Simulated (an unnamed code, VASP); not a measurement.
**Te4O9 (R-3) in two plane-wave programs**

One calculation is typed for both programs; each brings its own data sets. How far apart do they land? Of the first pair: The structure shown is the start of the unnamed-code relaxation below; VASP solves that cell, so the two are compared at the walk's first step.

Method: plane waves, with VASP 6.6.1 beside it; LDA, in the unnamed code.

## 1. The starting structure

It takes space group R-3 (No. 148, trigonal). The conventional cell has a = 9.343 Å, b = 9.343 Å, c = 14.756 Å, α = 90.00°, β = 90.00°, γ = 120.00°. Nearest to Te lie 6 O at 1.90 to 1.95 Å. Te has 4 O at 1.90 to 2.12 Å nearest. Nearest to O lie 2 Te at 1.91 to 1.95 Å. Nearest to O lie 2 Te at 1.90 to 2.02 Å. Nearest to O lie 2 Te at 1.90 to 2.12 Å. Farther neighbours and most contacts between anions are not listed.

## 2. The unnamed code: relaxation, LDA

The unnamed code runs on its default PAW (the set named soft_2) files.

The two programs are compared at the cell with which this relaxation starts, whose forces are those of its first step.

Input file input.yaml:

```yaml
crystal:
  lattice:
    - [4.671619, 2.6971605, 4.9186833]
    - [-4.671619, 2.6971605, 4.9186833]
    - [0.0, -5.394321, 4.9186833]
  atoms:
    - { symbol: Te, position: [0.18295839, 0.18295839, 0.18295839] }
    - { symbol: Te, position: [0.81704161, 0.81704161, 0.81704161] }
    - { symbol: Te, position: [0.29346559, 0.84274868, 0.60038979] }
    - { symbol: Te, position: [0.84274868, 0.60038979, 0.29346559] }
    - { symbol: Te, position: [0.60038979, 0.29346559, 0.84274868] }
    - { symbol: Te, position: [0.70653441, 0.15725132, 0.39961021] }
    - { symbol: Te, position: [0.15725132, 0.39961021, 0.70653441] }
    - { symbol: Te, position: [0.39961021, 0.70653441, 0.15725132] }
    - { symbol: O, position: [0.95513515, 0.07072341, 0.28077641] }
    - { symbol: O, position: [0.07072341, 0.28077641, 0.95513515] }
    - { symbol: O, position: [0.28077641, 0.95513515, 0.07072341] }
    - { symbol: O, position: [0.04486485, 0.92927659, 0.71922359] }
    - { symbol: O, position: [0.92927659, 0.71922359, 0.04486485] }
    - { symbol: O, position: [0.71922359, 0.04486485, 0.92927659] }
    - { symbol: O, position: [0.91555525, 0.58623619, 0.72370816] }
    - { symbol: O, position: [0.58623619, 0.72370816, 0.91555525] }
    - { symbol: O, position: [0.72370816, 0.91555525, 0.58623619] }
    - { symbol: O, position: [0.08444475, 0.41376381, 0.27629184] }
    - { symbol: O, position: [0.41376381, 0.27629184, 0.08444475] }
    - { symbol: O, position: [0.27629184, 0.08444475, 0.41376381] }
    - { symbol: O, position: [0.77300113, 0.28587071, 0.5762356] }
    - { symbol: O, position: [0.28587071, 0.5762356, 0.77300113] }
    - { symbol: O, position: [0.5762356, 0.77300113, 0.28587071] }
    - { symbol: O, position: [0.22699887, 0.71412929, 0.4237644] }
    - { symbol: O, position: [0.71412929, 0.4237644, 0.22699887] }
    - { symbol: O, position: [0.4237644, 0.22699887, 0.71412929] }
basis:
  ecutwfc: 420
  xc_grid: 2
hamiltonian:
  xc: lda
kpoints:
  mp_grid: { grid: [4, 4, 4] }
scf:
  occupations: { method: fermi_dirac, width: 0.01 }
  max_iter: 150
output:
  forces: true
  stress: true
relax:
  f_tol: 0.01
  max_steps: 60
  cell: {}
checkpoint:
  write: "../lda.run"
  compress: false
  write_wavefunctions: false
  write_every: 100000
```

Command:

```sh
dft run input.yaml --threads 4 --pin off --max-ram 5652MiB --backend cpu --events-out ev --progress --plain --runs-dir out
```

Numbers of over 12 decimals in the logs are rounded to 6 here.

The program printed:

```text
Engine: dft, aarch64-unknown-linux-gnu
Pseudopotentials: kind: paw
Pseudopotential: Te, paw, valence charge 16, recommended cutoff 420 eV (normal), Te.paw
Pseudopotential: O, paw, valence charge 6, recommended cutoff 420 eV (normal), O.paw
Functional definition: SPW92
  exchange = slater_x
  correlation = pw_c
Crystal: 26 atoms, lattice volume = 371.856 Å³
Basis set: ecut = 420 eV, 7277 PW (Γ), exchange–correlation on 100×100×100 points (8 copies of the dense FFT grid, shifted against one another)
Bands: 144, of which v1, the nominal top of the filled ones, is band 118 counted from 1 (117 counted from 0)
Symmetry: 6 space group operations
Space group: R-3 (ITA 148), of the structure as read, at distance tolerance 7.2e-5 Å
k-points: 14 of 64
Non-local potential: Te, projectors of the file, l = 0: 2, l = 1: 2, l = 2: 2, l = 3: 2
Non-local potential: O, projectors of the file, l = 0: 2, l = 1: 2, l = 2: 1
PAW form: soft (Blöchl's): semilocal exchange-correlation on the pseudo side does not see the compensation charge
PAW frozen core: Te, regenerated for the run's functional, and the local potential with it (the file was generated under x = pbe(κ = 0.804, μ = 0.219515), c = pbe(β = 0.066725))
PAW frozen core: O, regenerated for the run's functional, and the local potential with it (the file was generated under x = pbe(κ = 0.804, μ = 0.219515), c = pbe(β = 0.066725))
PAW one-centre angular grid: Te, 590 points (default); XC on 64 Gauss nodes
PAW one-centre angular grid: O, 110 points (default); XC on 64 Gauss nodes
Initial density: superposition of atomic densities (neutral atoms: chi_scale 0, normalization atom), corrected by the library's trained network
Initial wavefunctions: pseudopotential atomic-orbital guess
Functional: x = slater, c = lda
SCF iter   1: F=—  HF=-64592.426347 eV  |F-HF|=—  |Δ(HF+E_count)|=         —  Δρ=1.53e-2  dr2=8.11e-1  ethr=1.77e-3  ⟨swp⟩=6.0  Hψ=8188  notcnv=0  defer=41
preconditioner: auto → Resta (q_TF=auto, 2.529 Å⁻¹)  ε∞=4.4  [insulator: Δε(μ)=2.294 eV  Ē_g=13.025 eV  σ=0.010 eV  W_gap=1.00  n_scr=92 (ndim 8)  ℏωp=24.1 eV  f_vac=0.088  D(μ)=0.00/eV (n_scr^D=0)  ε∞_Penn≈4.4]
SCF iter   2: F=—  HF=-64592.217476 eV  |F-HF|=—  |Δ(HF+E_count)|=   2.09e-1  Δρ=4.86e-3  dr2=4.76e-2  ethr=3.43e-4  ⟨swp⟩=2.4  Hψ=3259  notcnv=0  defer=269
SCF iter   3: F=—  HF=-64592.205133 eV  |F-HF|=—  |Δ(HF+E_count)|=   1.23e-2  Δρ=2.06e-3  dr2=1.49e-2  ethr=2.02e-5  ⟨swp⟩=2.1  Hψ=2745  notcnv=0  defer=269
SCF iter   4: F=—  HF=-64592.201982 eV  |F-HF|=—  |Δ(HF+E_count)|=   3.15e-3  Δρ=1.05e-3  dr2=3.33e-3  ethr=6.31e-6  ⟨swp⟩=2.1  Hψ=2574  notcnv=0  defer=269
SCF iter   5: F=—  HF=-64592.201321 eV  |F-HF|=—  |Δ(HF+E_count)|=   6.61e-4  Δρ=2.41e-4  dr2=3.10e-4  ethr=1.41e-6  ⟨swp⟩=2.0  Hψ=2878  notcnv=0  defer=269
SCF iter   6: F=—  HF=-64592.201310 eV  |F-HF|=—  |Δ(HF+E_count)|=   1.14e-5  Δρ=7.41e-5  dr2=3.18e-5  ethr=1.31e-7  ⟨swp⟩=2.1  Hψ=2252  notcnv=0  defer=269
SCF iter   7: F=—  HF=-64592.201691 eV  |F-HF|=—  |Δ(HF+E_count)|=   3.81e-4  Δρ=6.69e-5  dr2=1.58e-5  ethr=1.35e-8  ⟨swp⟩=2.0  Hψ=2860  notcnv=0  defer=269
SCF iter   8: F=—  HF=-64592.201688 eV  |F-HF|=—  |Δ(HF+E_count)|=   2.67e-6  Δρ=1.52e-5  dr2=8.95e-7  ethr=6.68e-9  ⟨swp⟩=2.0  Hψ=2648  notcnv=0  defer=269
SCF iter   9: F=-64592.201688 eV  HF=-64592.201688 eV  |F-HF|=4.39e-9  |Δ(HF+E_count)|=   1.51e-7  Δρ=3.33e-6  dr2=6.84e-8  ethr=4.24e-11  ⟨swp⟩=3.0  Hψ=7204  notcnv=0
SCF 1 converged in 9 iterations: F = -64592.201688 eV  dr2 = 6.84e-8
  greatest PAW one-centre occupation: 1.000 electrons in one spin orbital (limit 2), on the Te atom at site 1 (counted from 0), in its partial waves of l = 2
relax step   1: F+E_penalty+E_count = -64592.20168824 eV  Δ(F+E_penalty+E_count) = +0.000e0 eV  max|allowed force component| = 2.127e-1 eV/Å  Δτ_max = 0.0000 Å  P = -1.539 GPa  Ω = 371.856 Å³  (9 SCF iters, dr2 threshold 1.00e-7 eV, accepted)
[...]
relax step  12: F+E_penalty+E_count = -64592.45006233 eV  Δ(F+E_penalty+E_count) = -2.347e-3 eV  max|allowed force component| = 4.944e-3 eV/Å  Δτ_max = 0.0019 Å  P = +0.012 GPa  Ω = 346.776 Å³  energy of the carried Pulay correction = +2.224e-3 eV  (6 SCF iters, dr2 threshold 1.15e-8 eV, accepted)
[...]
relax step  13: F+E_penalty+E_count = -64592.44842057 eV  Δ(F+E_penalty+E_count) = +1.642e-3 eV  max|allowed force component| = 4.951e-3 eV/Å  Δτ_max = 0.0000 Å  P = +0.009 GPa  Ω = 346.776 Å³  stress off target by 1.81e-2 GPa  SCF on the basis re-selected at this cell (its energy is not comparable with the rows above)  (5 SCF iters)
basis re-selected at this cell: Δ(F+E_penalty+E_count) = +1.642e-3 eV, ΔP = -0.003 GPa vs the last step (what re-selecting the basis moved, of the pressure what is left beyond the Pulay correction that the steps carried, after the strain that the cell walked since its last selection, with what the two solves' SCF thresholds leave and, on support functions, any second-order correction that the steps lacked; it is no m [...]
SCF converged after 5 iterations
Free energy (F): -64592.448421 eV
Harris-Foulkes:  -64592.448421 eV  (|F-HF|=3.64e-11)
Internal energy: -64592.448421 eV  (E = F + TS)
E sigma→0 (E₀):  -64592.448421 eV
Fermi energy:    9.343091 eV
--- Per-component energies (eV) ---
  E_band       = -2125.855382
  E_kinetic    = 4616.331638
  E_local      = -15929.148347  (includes V_loc(G=0)·N_el)
  E_nonlocal   = -1534.708036
  E_hartree    = 8490.541838
  E_xc         = -2294.858006
  E_vxc        = -2517.192387  (∫ρ·V_xc dr)
  E_paw        = -38742.921692  (= ΣΔE_a)
  E_vpaw       = -3742.265660  (= ΣTr[D̂ρ^β])
  E_aug_tail   = 0.043805  (compensation charges beyond the density's cutoff)
  E_ewald      = -19204.903497
  E_core_change = 7.173876  (= ΣΔE_core)
  E_smearing   = -0.000000  (= −TS)
  E_closure    = 0.000000  (closes the sum)
  Σ components = -64592.448421   (vs F -64592.448421, Δ=0.00e0)
--- Forces (eV/Å), atoms counted from 1 ---
  atom   1  Te    -0.00000000     0.00000000     0.00495135
  atom   2  Te     0.00000000     0.00000000    -0.00495135
  atom   3  Te     0.00230121     0.00017492     0.00180313
  atom   4  Te    -0.00099912    -0.00208036     0.00180313
  atom   5  Te    -0.00130209     0.00190544     0.00180313
  atom   6  Te    -0.00230121    -0.00017492    -0.00180313
  atom   7  Te     0.00099912     0.00208036    -0.00180313
  atom   8  Te     0.00130209    -0.00190544    -0.00180313
  atom   9  O      0.00221495     0.00121351     0.00076366
  atom  10  O     -0.00005654    -0.00252496     0.00076366
  atom  11  O     -0.00215841     0.00131145     0.00076366
  atom  12  O     -0.00221495    -0.00121351    -0.00076366
  atom  13  O      0.00005654     0.00252496    -0.00076366
  atom  14  O      0.00215841    -0.00131145    -0.00076366
  atom  15  O      0.00157814     0.00103834     0.00152190
  atom  16  O      0.00011016    -0.00188587     0.00152190
  atom  17  O     -0.00168829     0.00084754     0.00152190
  atom  18  O     -0.00157814    -0.00103834    -0.00152190
  atom  19  O     -0.00011016     0.00188587    -0.00152190
  atom  20  O      0.00168829    -0.00084754    -0.00152190
  atom  21  O      0.00019175    -0.00135330     0.00145868
  atom  22  O     -0.00126787     0.00051059     0.00145868
  atom  23  O      0.00107612     0.00084272     0.00145868
  atom  24  O     -0.00019175     0.00135330    -0.00145868
  atom  25  O      0.00126787    -0.00051059    -0.00145868
  atom  26  O     -0.00107612    -0.00084272    -0.00145868
  max |Σ_I F_I| component: 1.26e-17 eV/Å
--- Stress (GPa, compression-positive) ---
        0.018095       0.000000       0.000000
       -0.000000       0.018095      -0.000000
        0.000000      -0.000000      -0.007763
  P = ⅓ Tr σ = 0.0095 GPa (0.095 kbar)
--- Relaxed structure (10 steps of the walk, 10 accepted, 3 SCFs on fresh bases) ---
  F+E_penalty+E_count = -64592.44842057 eV   max|allowed force component| = 4.951e-3 eV/Å   (the final SCF, on the basis selected at the relaxed cell)
  cell:  # Å, volume = 346.7756 Å³
    - [4.624444, 2.669924, 4.681001]
    - [-4.624444, 2.669924, 4.681001]
    - [1.2283487815735038e-18, -5.339849, 4.681001]
  atoms:
    - { symbol: Te, position: [0.179527, 0.179527, 0.179527] }
    - { symbol: Te, position: [0.820473, 0.820473, 0.820473] }
    - { symbol: Te, position: [0.304914, 0.843028, 0.604607] }
    - { symbol: Te, position: [0.843028, 0.604607, 0.304914] }
    - { symbol: Te, position: [0.604607, 0.304914, 0.843028] }
    - { symbol: Te, position: [0.695086, 0.156972, 0.395393] }
    - { symbol: Te, position: [0.156972, 0.395393, 0.695086] }
    - { symbol: Te, position: [0.395393, 0.695086, 0.156972] }
    - { symbol: O, position: [0.947111, 0.064739, 0.276823] }
    - { symbol: O, position: [0.064739, 0.276823, 0.947111] }
    - { symbol: O, position: [0.276823, 0.947111, 0.064739] }
    - { symbol: O, position: [0.052889, 0.935261, 0.723177] }
    - { symbol: O, position: [0.935261, 0.723177, 0.052889] }
    - { symbol: O, position: [0.723177, 0.052889, 0.935261] }
    - { symbol: O, position: [0.913232, 0.584396, 0.719333] }
    - { symbol: O, position: [0.584396, 0.719333, 0.913232] }
    - { symbol: O, position: [0.719333, 0.913232, 0.584396] }
    - { symbol: O, position: [0.086768, 0.415604, 0.280667] }
    - { symbol: O, position: [0.415604, 0.280667, 0.086768] }
    - { symbol: O, position: [0.280667, 0.086768, 0.415604] }
    - { symbol: O, position: [0.777716, 0.295983, 0.572497] }
    - { symbol: O, position: [0.295983, 0.572497, 0.777716] }
    - { symbol: O, position: [0.572497, 0.777716, 0.295983] }
    - { symbol: O, position: [0.222284, 0.704017, 0.427503] }
    - { symbol: O, position: [0.704017, 0.427503, 0.222284] }
    - { symbol: O, position: [0.427503, 0.222284, 0.704017] }
```

The job ended after 2.1 min (4 threads of Arm Neoverse V2, shared host; peak memory 1.5 GiB).

In the SCF lines HF is the Harris–Foulkes energy and dr2 the Hartree energy of the density residual, in eV; the loop may stop once dr2 is under the threshold and the program's other checks hold. Hψ counts applications of the Hamiltonian.

(Part 1 of 3 ends here.)

[Lines on the potential files, build, host, timing and source positions are cut from VASP's logs without a mark.]

[Logs are printed without paths, hosts, clocks, repeated set-up lines and the standing remarks that a program may print on its own settings, such as how far it seeks lower states.]

[Hosts, paths, dates, database ids (printed as entryN), source tags and the programs' standing remarks are cut or masked in the printed files.]

[VASP runs that did not converge can be left out without a line of their own.]
